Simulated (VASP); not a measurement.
**BeNi under changes of volume**

One of the cells (8.830 Å³/atom); the others are scaled copies at fixed shape and fractional positions:

```
Ni Be
1.0
     2.60413    0.00000    0.00000
     0.00000    2.60413    0.00000
     0.00000    0.00000    2.60413
Ni Be
1 1
Direct
  0.50000 0.50000 0.50000
  0.00000 0.00000 0.00000
```

The cell comes from a database or a generator and needn't be the stable form of this composition.

| Quantity | Value |
| --- | --- |
| Program | VASP 6.6.1 |
| Functional | PBE |
| Potentials or basis | VASP PAW PBE potentials, release 64 (Ni, Be) |
| Cutoff | 520 eV |
| k mesh | 10 × 10 × 10 |
| Occupations | fermi-dirac, width 0.05 eV |
| Spin | collinear spin, ferromagnetic start |
| Starting moments | [1.0, 0.0] μB |

```tsv
volume (Å³/atom)	energy over the lowest point (meV/atom)	pressure (GPa)
8.137	?	?
8.311	25.77	14.8
8.484	12.43	10.0
8.830	0.00	1.7
9.003	0.01	-1.8
9.176	3.64	-4.9
```

Question: What does the run at 8.137 Å³/atom give?

Answer: Energy over the lowest point 44.55 meV/atom; pressure 20.1 GPa.

Worked out: A Birch-Murnaghan fit of order 3 (a polynomial in V^(-2/3)) to the other rows has its minimum at 8.92 Å³/atom with B0 = V·E''(V) = 182 GPa and B' = 4.2. It gives 44.68 meV/atom at 8.137 Å³/atom, against the run's 44.55, and -dE/dV = 20.1 GPa, against 20.1.

Energies are extrapolated to zero smearing.

Run times: 6 timed runs behind this (PBE equation of state; inputs of 2 atoms) needed 21 to 29 s of wall time each (median 23 s), on one MPI rank of Intel Xeon Platinum 8488C (Sapphire Rapids). Launch command: `mpirun -np 1 vasp_std > vasp.out`. The hosts were shared with other jobs, which can slow a run.
